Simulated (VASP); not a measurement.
# LaN (P4/nmm) in VASP: a series of runs

Runs on LaN. Level: LDA. Tasks: single point.

All numbers are computed with VASP 6.6.1; they aren't measurements. Logs are shortened: lines on timing, memory, paths and dates and some standing lists are left out, and cuts for length are marked.

### 1 The cell of the first run

The structure is tetragonal, space group P4/nmm (No. 129). Conventional cell: a = 4.326 Å, b = 4.326 Å, c = 3.481 Å, α = 90.00°, β = 90.00°, γ = 90.00°. Within 3.2 Å of La (site symmetry 4mm) lie 4 N at 2.39 Å. Within 3.2 Å of N (site symmetry -4m2) lie 4 La at 2.39 Å and 4 N at 3.06 Å.

### 2 Single point, LDA

The input, INCAR:

```
PREC     = Accurate       # precision mode
ENCUT    = 520            # plane-wave cutoff, eV
EDIFF    = 1E-7           # SCF threshold, eV
ISMEAR   = 0              # smearing method
SIGMA    = 0.01           # smearing width, eV
LREAL    = F              # projectors in reciprocal space
LASPH    = T              # aspherical terms in the spheres
NELM     = 100            # most SCF steps
ALGO     = Normal         # electronic algorithm
ISIF     = 2              # what is computed and relaxed
LWAVE    = F              # write WAVECAR
LCHARG   = T              # write CHGCAR
GGA      = CA             # functional
LELF     = T              # ELF
LVHAR    = T            
NBANDS   = 24             # bands
```

The input, KPOINTS:

```
regular mesh
0
Gamma
  6 6 8
```

The input, POSCAR:

```
LaN
1.0
    4.3260947916      0.0000000000      0.0000000000
    0.0000000000      4.3260947916      0.0000000000
    0.0000000000      0.0000000000      3.4807880167
La N
2 2
Direct
    0.5000000000      0.0000000000      0.2936279004
    0.0000000000      0.5000000000      0.7063720996
    0.5000000000      0.5000000000      0.0000000000
    0.0000000000      0.0000000000      0.0000000000
```

Potentials or basis: VASP PAW LDA potentials, release 64 (La, N).

Command:

```bash
$ cat potpaw_LDA.64/La/POTCAR potpaw_LDA.64/N/POTCAR > POTCAR
$ mpirun -np 1 vasp_std > vasp.out
```

OUTCAR:

```text
PREC = Accurate
   ENCUT = 520
   EDIFF = 1E-7
   ISMEAR = 0
   LREAL = F
   LASPH = T
   NELM = 100
   ISIF = 2
   GGA = CA

 ion  position               nearest neighbor table
   1  0.500  0.000  0.294-   3 2.39   4 2.39   3 2.39   4 2.39   2 3.38   2 3.38   2 3.38   2 3.38
                             2 3.68   2 3.68   2 3.68   2 3.68
   2  0.000  0.500  0.706-   3 2.39   4 2.39   4 2.39   3 2.39   1 3.38   1 3.38   1 3.38   1 3.38
                             1 3.68   1 3.68   1 3.68   1 3.68
   3  0.500  0.500  0.000-   1 2.39   2 2.39   1 2.39   2 2.39
   4  0.000  0.000  0.000-   1 2.39   2 2.39   2 2.39   1 2.39

  LATTYP: Found a simple tetragonal cell.
 ALAT       =     4.3260947916
 C/A-ratio  =     0.8046028079

  Lattice vectors:

 A1 = (   4.3260947916,   0.0000000000,   0.0000000000)
 A2 = (   0.0000000000,   4.3260947916,   0.0000000000)
 A3 = (   0.0000000000,   0.0000000000,   3.4807880167)

Analysis of symmetry for initial positions (statically):
=====================================================================
 Subroutine PRICEL returns:
 Original cell was already a primitive cell.

 Routine SETGRP: Setting up the symmetry group for a
 simple tetragonal supercell.

 Subroutine GETGRP returns: Found 16 space group operations
 (whereof  8 operations were pure point group operations)
 out of a pool of 16 trial point group operations.

The static configuration has the point symmetry D_2d.
 The point group associated with its full space group is D_4h.

Analysis of symmetry for dynamics (positions and initial velocities):
=====================================================================
 Subroutine PRICEL returns:
 Original cell was already a primitive cell.

 Routine SETGRP: Setting up the symmetry group for a
 simple tetragonal supercell.

 Subroutine GETGRP returns: Found 16 space group operations
 (whereof  8 operations were pure point group operations)
 out of a pool of 16 trial point group operations.

The dynamic configuration has the point symmetry D_2d.
 The point group associated with its full space group is D_4h.

 Subroutine INISYM returns: Found 16 space group operations
 (whereof  8 operations are pure point group operations),
 and found     1 'primitive' translations

----------------------------------------------------------------------------------------

[... 94 lines left out ...]
   ENCUT  =  520.0 eV  38.22 Ry    6.18 a.u.   8.04  8.04  6.47*2*pi/ulx,y,z
   NELM   =    100;   NELMIN=  2; NELMDL= -5     # of ELM steps
   EDIFF  = 0.1E-06   stopping-criterion for ELM
   LREAL  =      F    real-space projection
   EDIFFG = 0.1E-05   stopping-criterion for IOM
   NSW    =      0    number of steps for IOM
   IBRION =     -1    ionic relax: 0-MD 1-quasi-New 2-CG
   NFREE  =      0    steps in history (QN), initial steepest desc. (CG)
   ISIF   =      2    stress and relaxation
   ISYM   =      2    0-nonsym 1-usesym 2-fastsym
   POTIM  = 0.5000    time-step for ionic-motion
   TEBEG  =    0.0;   TEEND  =   0.0 temperature during run
   PSTRESS=    0.0 pullay stress
   NELECT =      32.0000    total number of electrons
   NUPDOWN=      -1.0000    fix difference up-down
   EMIN   =  10.00;   EMAX   =-10.00  energy-range for DOS
   EFERMI =   0.00;   METHOD = LEGACY
   ISMEAR =     0;   SIGMA  =   0.01  broadening in eV -4-tet -1-fermi 0-gaus
   EFERMI_NEDOS =   21; number of points for ismear=-14 and -15
   IALGO  =     38    algorithm
   IMIX   =      4    mixing-type and parameters
     AMIX     =   0.40;   BMIX     =  1.00
     AMIX_MAG =   1.60;   BMIX_MAG =  1.00
  volume/ion in A,a.u.               =      16.29       109.90
  Fermi-wavevector in a.u.,A,eV,Ry     =   1.291720  2.440996 22.701861  1.668540
  Thomas-Fermi vector in A             =   2.423472
   LORBIT       =      0    0 simple, 1 ext, 2 COOP (PROOUT), +10 PAW based schemes
   GGA     = CA    functional components
   LHFCALC =     F    Hartree Fock is set to
   AEXX    =    0.0000 exact exchange contribution
   IVDW    =     0    specifies the selected vdW correction
   LEPSILON=     F    determine dielectric tensor
   LRPA    =     F    only Hartree local field effects (RPA)
 non-spin polarized calculation
 Gauss-broadening in eV      SIGMA  =   0.01
  energy-cutoff  :      520.00
  volume of cell :       65.14
 maximum number of plane-waves:      1792
   NGX = 17   NGY = 17   NGZ = 13

 number of electron      32.0000005 magnetization

 Free energy of the ion-electron system (eV)
  ---------------------------------------------------
  ext. energy  EPLUGINS =         0.00000000
  ---------------------------------------------------
  free energy    TOTEN  =       -34.68419143 eV

  energy without entropy =      -34.68419143  energy(sigma->0) =      -34.68419143

 E-fermi :   9.4702     XC(G=0): -11.5946

 val. band max:        9.4226906127   @ k =   0.1667   0.1667   0.0000
 cond. band min:      10.4449816486   @ k =   0.0000   0.0000   0.0000
 fundamental gap:      1.0222910359
 Fermi energy:         9.4701862238

 k-point     1 :       0.0000    0.0000    0.0000
  band No.  band energies     occupation
      1     -21.8495      2.00000
      2     -21.1695      2.00000
      3      -6.4492      2.00000
      4      -6.4492      2.00000
      5      -5.7703      2.00000
      6      -4.6521      2.00000
[... 637 lines left out ...]
     23      13.2274      0.00000
     24      13.2274      0.00000

 [... further k-points ...]

------------------------ aborting loop because EDIFF is reached ----------------------------------------

  FORCE on cell =-STRESS in cart. coord.  units (eV):
  Direction    XX          YY          ZZ          XY          YZ          ZX
  --------------------------------------------------------------------------------------
  -------------------------------------------------------------------------------------
  Total        0.9054304      0.9054304      0.8952575      0.0000000      0.0000000      0.0000000
  in kB       22.2687586     22.2687586     22.0185601      0.0000000      0.0000000      0.0000000
  external PRESSURE =      22.1853591 kB  Pullay stress =       0.0000000 kB

 VOLUME and BASIS-vectors are now :
 -----------------------------------------------------------------------------
  energy-cutoff  :      520.00
  volume of cell :       65.14
      direct lattice vectors                 reciprocal lattice vectors
     4.326094792  0.000000000  0.000000000     0.231155360  0.000000000  0.000000000
     0.000000000  4.326094792  0.000000000     0.000000000  0.231155360  0.000000000
     0.000000000  0.000000000  3.480788017     0.000000000  0.000000000  0.287291267

 POSITION                                       TOTAL-FORCE (eV/Angst)
 -----------------------------------------------------------------------------------
      2.16305      0.00000      1.02206        -0.000000      0.000000      0.009510
      0.00000      2.16305      2.45873        -0.000000      0.000000     -0.009510
      2.16305      2.16305      0.00000         0.000000     -0.000000      0.000000
      0.00000      0.00000      0.00000        -0.000000      0.000000      0.000000
 -----------------------------------------------------------------------------------
    total drift:                                0.000000     -0.000000      0.000000

  FREE ENERGIE OF THE ION-ELECTRON SYSTEM (eV)
  ---------------------------------------------------
  free  energy   TOTEN  =       -34.6841914261 eV

  energy  without entropy=      -34.6841914261  energy(sigma->0) =      -34.68419143
```

stdout:

```text
POSCAR found type information on POSCAR LaN
 POSCAR found :  2 types and       4 ions
 scaLAPACK will be used
 LDA part: xc-table for (Slater(with rela. corr.)+CA(PZ))
 , standard interpolation
 POSCAR, INCAR and KPOINTS ok, starting setup
 FFT: planning ... GRIDC
 FFT: planning ... GRID_SOFT
 FFT: planning ... GRID
 WAVECAR not read
 entering main loop
```

Run time: 81 s. Hardware: 1 thread of Intel Xeon Platinum 8375C at 2.90GHz (Ice Lake), shared host; peak memory 0.21 GiB.

What came out:

```
Free energy            : -34.6842 eV
Pressure               : 2.2 GPa
Largest force          : 0.010 eV/Å
Band gap on the k mesh : 1.02 eV, indirect (least direct gap 1.28 eV)
```

Forces in eV/Å, atoms in the order of the input:
```
La   0.000  0.000  0.010
La   0.000  0.000 -0.010
N    0.000  0.000  0.000
N    0.000  0.000  0.000
```

Caveat: spin-orbit coupling is left out, which moves the levels of the heavy elements. A k mesh can miss the band edges.

### 3 Single point, LDA

This run uses another cell than the first one, of 17.80 Å³/atom, 1.093 times its volume.

The input, INCAR:

```
SYSTEM = LaN
PREC = Accurate
ENCUT = 520
EDIFF = 1E-7
ISMEAR = 0
SIGMA = 0.01
LREAL = .FALSE.
LASPH = .TRUE.
NELM = 100
ALGO = Normal
ISIF = 2
LWAVE = .FALSE.
LCHARG = .TRUE.
LELF = .TRUE.
LVHAR = .TRUE.
NBANDS = 24
```

The input, KPOINTS:

```
Automatic mesh
0
G
  6 6 8
  0 0 0
```

The input, POSCAR:

```
LaN
1.0
    4.3944543080      0.0000000000      0.0000000000
    0.0000000000      4.3944543080      0.0000000000
    0.0000000000      0.0000000000      3.6863270436
La N
2 2
Direct
    0.5000000000      0.0000000000      0.2686354294
    0.0000000000      0.5000000000      0.7313645706
    0.5000000000      0.5000000000      0.0000000000
    0.0000000000      0.0000000000      0.0000000000
```

Potentials or basis: VASP PAW LDA potentials, release 64 (La, N).

Command:

```bash
$ cat potpaw_LDA.64/La/POTCAR potpaw_LDA.64/N/POTCAR > POTCAR
$ mpirun -np 1 vasp_std > vasp.out
```

Run time: 1.7 min. Hardware: 1 thread of Intel Xeon Platinum 8375C at 2.90GHz (Ice Lake), shared host; peak memory 0.21 GiB.

It converged, with:

| Property | Result |
| --- | --- |
| Free energy | -34.6545 eV |
| Pressure | -3.1 GPa |
| Largest force | 0.009 eV/Å |
| Band gap on the k mesh | 1.53 eV, indirect (least direct gap 1.81 eV) |

Forces in eV/Å, atoms in the order of the input:
```
La   0.000  0.000  0.009
La   0.000  0.000 -0.009
N    0.000  0.000  0.000
N    0.000  0.000  0.000
```

Levels at points of the mesh, in eV from the valence-band top:
| k point | band 12 | band 13 | band 14 | band 15 | band 16 | band 17 | band 18 | band 19 | band 20 | band 21 |
| --- | --- | --- | --- | --- | --- | --- | --- | --- | --- | --- |
| (0.00, 0.00, 0.00) | -1.22 | -1.22 | -1.19 | -0.27 | -0.27 | 1.53 | 1.96 | 2.46 | 3.22 | 3.31 |
| (0.50, 0.00, 0.00) | -2.16 | -1.17 | -1.17 | -1.01 | -1.01 | 1.93 | 1.93 | 2.69 | 2.69 | 2.91 |
| (0.50, 0.50, 0.00) | -3.10 | -1.46 | -1.46 | -0.65 | -0.65 | 1.86 | 1.86 | 2.49 | 2.49 | 3.43 |
| (0.00, 0.00, 0.50) | -2.96 | -2.08 | -2.08 | -1.43 | -1.43 | 2.55 | 2.89 | 3.33 | 3.58 | 3.65 |
| (0.50, 0.00, 0.50) | -2.52 | -2.01 | -2.01 | -1.29 | -1.29 | 3.21 | 3.21 | 3.53 | 3.53 | 3.64 |
| (0.50, 0.50, 0.50) | -1.63 | -1.27 | -1.27 | -1.16 | -1.16 | 2.83 | 2.83 | 2.84 | 2.84 | 3.54 |

Caveat: spin-orbit coupling is left out, which moves the levels of the heavy elements.
